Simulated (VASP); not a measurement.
# Zr2AlN (P6_3/mmc) in VASP: single point with r2SCAN

Aim: the single point of Zr2AlN with r2SCAN.

Program: VASP 6.6.1. These are calculated values, not measurements. Logs are shortened: lines on timing, memory, paths and dates and some standing lists are left out, and cuts for length are marked.

### 1 The cell of the first run

The structure is hexagonal, space group P6_3/mmc (No. 194). The conventional cell has a = 3.244 Å, b = 3.244 Å, c = 14.403 Å, α = 90.00°, β = 90.00°, γ = 120.00°. Zr (site symmetry 3m) has 3 N at 2.27 Å and 3 Al at 2.98 Å within 3.0 Å. Al (site symmetry -6m2) has 6 Zr at 2.98 Å and 6 Al at 3.24 Å within 3.9 Å. Within 3.0 Å of N (site symmetry -3m) lie 6 Zr at 2.27 Å.

### 2 Single point, r2SCAN

File POSCAR:

```
Zr2AlN
1.0
    3.2437106435      0.0000000000      0.0000000000
   -1.6218553218      2.8091358198      0.0000000000
    0.0000000000      0.0000000000     14.4026624574
Zr Al N
4 2 2
Direct
    0.6666666667      0.3333333333      0.5887296057
    0.3333333333      0.6666666667      0.0887296057
    0.3333333333      0.6666666667      0.4112703943
    0.6666666667      0.3333333333      0.9112703943
    0.6666666667      0.3333333333      0.2500000000
    0.3333333333      0.6666666667      0.7500000000
    0.0000000000      0.0000000000      0.5000000000
    0.0000000000      0.0000000000      0.0000000000
```

File INCAR.step1:

```
SYSTEM = Zr2AlN
PREC = Accurate
ENCUT = 520
ISMEAR = 0
SIGMA = 0.1
LREAL = .FALSE.
LASPH = .TRUE.
NELM = 80
NBANDS = 42
GGA = PE
ALGO = Normal
EDIFF = 1E-4
LWAVE = .TRUE.
LCHARG = .FALSE.
```

File INCAR.step2:

```
SYSTEM = Zr2AlN
PREC = Accurate
ENCUT = 520
EDIFF = 1E-7
ISMEAR = 0
SIGMA = 0.1
LREAL = .FALSE.
LASPH = .TRUE.
NELM = 80
ALGO = Normal
ISIF = 2
LWAVE = .FALSE.
LCHARG = .FALSE.
METAGGA = R2SCAN
LMIXTAU = .TRUE.
NBANDS = 42
ISTART = 1
```

File KPOINTS:

```
regular mesh
0
G
  12 12 4
  0 0 0
```

Potentials or basis: VASP PAW PBE potentials, release 64 (Zr_sv, Al, N).

Launch:

```sh
> cat potpaw_PBE.64/Zr_sv/POTCAR potpaw_PBE.64/Al/POTCAR potpaw_PBE.64/N/POTCAR > POTCAR
> cp INCAR.step1 INCAR
> mpirun -np 1 vasp_std > vasp.out
> cp INCAR.step2 INCAR
> mpirun -np 1 vasp_std > vasp.out
```

OUTCAR:

```text
SYSTEM = Zr2AlN
   PREC = Accurate
   ENCUT = 520
   EDIFF = 1E-7
   ISMEAR = 0
   LREAL = .FALSE.
   LASPH = .TRUE.
   NELM = 80
   ISIF = 2
   METAGGA = R2SCAN
   ISTART = 1

 ion  position               nearest neighbor table
   1  0.667  0.333  0.589-   7 2.27   7 2.27   7 2.27   6 2.98   6 2.98   6 2.98   3 3.17   3 3.17
                             3 3.17
   2  0.333  0.667  0.089-   8 2.27   8 2.27   8 2.27   5 2.98   5 2.98   5 2.98   4 3.17   4 3.17
                             4 3.17
   3  0.333  0.667  0.411-   7 2.27   7 2.27   7 2.27   5 2.98   5 2.98   5 2.98   1 3.17   1 3.17
                             1 3.17
   4  0.667  0.333  0.911-   8 2.27   8 2.27   8 2.27   6 2.98   6 2.98   6 2.98   2 3.17   2 3.17
                             2 3.17
   5  0.667  0.333  0.250-   2 2.98   3 2.98   2 2.98   3 2.98   2 2.98   3 2.98
   6  0.333  0.667  0.750-   1 2.98   4 2.98   1 2.98   4 2.98   1 2.98   4 2.98
   7  0.000  0.000  0.500-   1 2.27   3 2.27   1 2.27   3 2.27   1 2.27   3 2.27
   8  0.000  0.000  0.000-   2 2.27   4 2.27   4 2.27   2 2.27   4 2.27   2 2.27

  LATTYP: Found a hexagonal cell.
 ALAT       =     3.2437106435
 C/A-ratio  =     4.4401810273

  Lattice vectors:

 A1 = (   3.2437106435,   0.0000000000,   0.0000000000)
 A2 = (  -1.6218553218,   2.8091358198,   0.0000000000)
 A3 = (   0.0000000000,   0.0000000000,  14.4026624574)

Analysis of symmetry for initial positions (statically):
=====================================================================
 Subroutine PRICEL returns:
 Original cell was already a primitive cell.

 Routine SETGRP: Setting up the symmetry group for a
 hexagonal supercell.

 Subroutine GETGRP returns: Found 24 space group operations
 (whereof 12 operations were pure point group operations)
 out of a pool of 24 trial point group operations.

The static configuration has the point symmetry D_3d.
 The point group associated with its full space group is D_6h.

Analysis of symmetry for dynamics (positions and initial velocities):
=====================================================================
 Subroutine PRICEL returns:
 Original cell was already a primitive cell.

 Routine SETGRP: Setting up the symmetry group for a
 hexagonal supercell.

 Subroutine GETGRP returns: Found 24 space group operations
 (whereof 12 operations were pure point group operations)
 out of a pool of 24 trial point group operations.

[... 116 lines left out ...]
   NSW    =      0    number of steps for IOM
   IBRION =     -1    ionic relax: 0-MD 1-quasi-New 2-CG
   NFREE  =      0    steps in history (QN), initial steepest desc. (CG)
   ISIF   =      2    stress and relaxation
   ISYM   =      2    0-nonsym 1-usesym 2-fastsym
   POTIM  = 0.5000    time-step for ionic-motion
   TEBEG  =    0.0;   TEEND  =   0.0 temperature during run
   PSTRESS=    0.0 pullay stress
   NELECT =      64.0000    total number of electrons
   NUPDOWN=      -1.0000    fix difference up-down
   EMIN   =  10.00;   EMAX   =-10.00  energy-range for DOS
   EFERMI =   0.00;   METHOD = LEGACY
   ISMEAR =     0;   SIGMA  =   0.10  broadening in eV -4-tet -1-fermi 0-gaus
   EFERMI_NEDOS =   21; number of points for ismear=-14 and -15
   IALGO  =     38    algorithm
   IMIX   =      4    mixing-type and parameters
     AMIX     =   0.40;   BMIX     =  1.00
     AMIX_MAG =   1.60;   BMIX_MAG =  1.00
  volume/ion in A,a.u.               =      16.40       110.70
  Fermi-wavevector in a.u.,A,eV,Ry     =   1.288593  2.435087 22.592076  1.660471
  Thomas-Fermi vector in A             =   2.420537
   LORBIT       =      0    0 simple, 1 ext, 2 COOP (PROOUT), +10 PAW based schemes
   METAGGA = R2SCAN    functional components
   LHFCALC =     F    Hartree Fock is set to
   AEXX    =    0.0000 exact exchange contribution
   IVDW    =     0    specifies the selected vdW correction
   LEPSILON=     F    determine dielectric tensor
   LRPA    =     F    only Hartree local field effects (RPA)
 non-spin polarized calculation
 Gauss-broadening in eV      SIGMA  =   0.10
  energy-cutoff  :      520.00
  volume of cell :      131.24
 maximum number of plane-waves:      3582
   NGX = 13   NGY = 13   NGZ = 53

 number of electron      64.0000005 magnetization

 Free energy of the ion-electron system (eV)
  ---------------------------------------------------
  ext. energy  EPLUGINS =         0.00000000
  ---------------------------------------------------
  free energy    TOTEN  =      -132.54316427 eV

  energy without entropy =     -132.52777377  energy(sigma->0) =     -132.53546902

 E-fermi :   9.2454     XC(G=0): -12.0576

 val. band max:        9.2341473383   @ k =   0.4167   0.1667   0.2500
 cond. band min:       9.2526962211   @ k =   0.2500   0.1667   0.2500
 fundamental gap:      0.0185488828
 Fermi energy:         9.2453847003

 k-point     1 :       0.0000    0.0000    0.0000
  band No.  band energies     occupation
      1     -41.4527      2.00000
      2     -41.4525      2.00000
      3     -41.3548      2.00000
      4     -41.3546      2.00000
      5     -19.3310      2.00000
      6     -19.3213      2.00000
[... 1069 lines left out ...]
     41      12.8707      0.00000
     42      12.9221      0.00000

 [... further k-points ...]

------------------------ aborting loop because EDIFF is reached ----------------------------------------

  FORCE on cell =-STRESS in cart. coord.  units (eV):
  Direction    XX          YY          ZZ          XY          YZ          ZX
  --------------------------------------------------------------------------------------
  -------------------------------------------------------------------------------------
  Total        0.0514576      0.0514576      0.0180547     -0.0000000     -0.0000000     -0.0000000
  in kB        0.6282067      0.6282067      0.2204162     -0.0000000     -0.0000000     -0.0000000
  external PRESSURE =       0.4922765 kB  Pullay stress =       0.0000000 kB

 VOLUME and BASIS-vectors are now :
 -----------------------------------------------------------------------------
  energy-cutoff  :      520.00
  volume of cell :      131.24
      direct lattice vectors                 reciprocal lattice vectors
     3.243710644  0.000000000  0.000000000     0.308288904  0.177990682  0.000000000
    -1.621855322  2.809135820  0.000000000     0.000000000  0.355981364  0.000000000
     0.000000000  0.000000000 14.402662457     0.000000000  0.000000000  0.069431607

 POSITION                                       TOTAL-FORCE (eV/Angst)
 -----------------------------------------------------------------------------------
      1.62186      0.93638      8.47927        -0.000000     -0.000000      0.035436
     -0.00000      1.87276      1.27794        -0.000000     -0.000000      0.035436
     -0.00000      1.87276      5.92339        -0.000000      0.000000     -0.035436
      1.62186      0.93638     13.12472         0.000000     -0.000000     -0.035436
      1.62186      0.93638      3.60067         0.000000     -0.000000      0.000000
     -0.00000      1.87276     10.80200        -0.000000      0.000000      0.000000
      0.00000      0.00000      7.20133        -0.000000     -0.000000      0.000000
      0.00000      0.00000      0.00000        -0.000000     -0.000000      0.000000
 -----------------------------------------------------------------------------------
    total drift:                                0.000000     -0.000000      0.000000

  FREE ENERGIE OF THE ION-ELECTRON SYSTEM (eV)
  ---------------------------------------------------
  free  energy   TOTEN  =      -132.5431642661 eV

  energy  without entropy=     -132.5277737669  energy(sigma->0) =     -132.53546902
```

Run time: 28 min. Hardware: 1 thread of Intel Xeon 8259CL, shared host; peak memory 0.43 GiB.

What came out:

| Quantity | Value |
| --- | --- |
| Free energy | -132.5432 eV |
| Pressure | 0.0 GPa |
| Largest force | 0.035 eV/Å |
| Band gap on the k mesh | zero (bands 32 and 33 overlap by 1.58 eV) |

Forces in eV/Å, atoms in the order of the input:
```
Zr   0.000  0.000  0.035
Zr   0.000  0.000  0.035
Zr   0.000  0.000 -0.035
Zr   0.000  0.000 -0.035
Al   0.000  0.000  0.000
Al   0.000  0.000  0.000
N    0.000  0.000  0.000
N    0.000  0.000  0.000
```

Levels at points of the mesh, in eV from the Fermi level:
```csv
k point,band 29,band 30,band 31,band 32,band 33,band 34,band 35,band 36
"(0.00, 0.00, 0.00)",-0.84,0.23,0.79,0.79,0.83,0.83,1.59,1.96
"(0.50, 0.00, 0.00)",-2.30,-2.18,-1.28,-1.11,1.36,1.39,1.73,2.44
"(0.00, 0.00, 0.50)",-0.17,-0.17,0.81,0.81,0.81,0.81,1.76,1.76
"(0.50, 0.00, 0.50)",-2.21,-2.21,-1.19,-1.19,1.32,1.32,2.22,2.22
```

Caveat: the PAW data sets were made with another functional, which shifts forces and pressure a little.
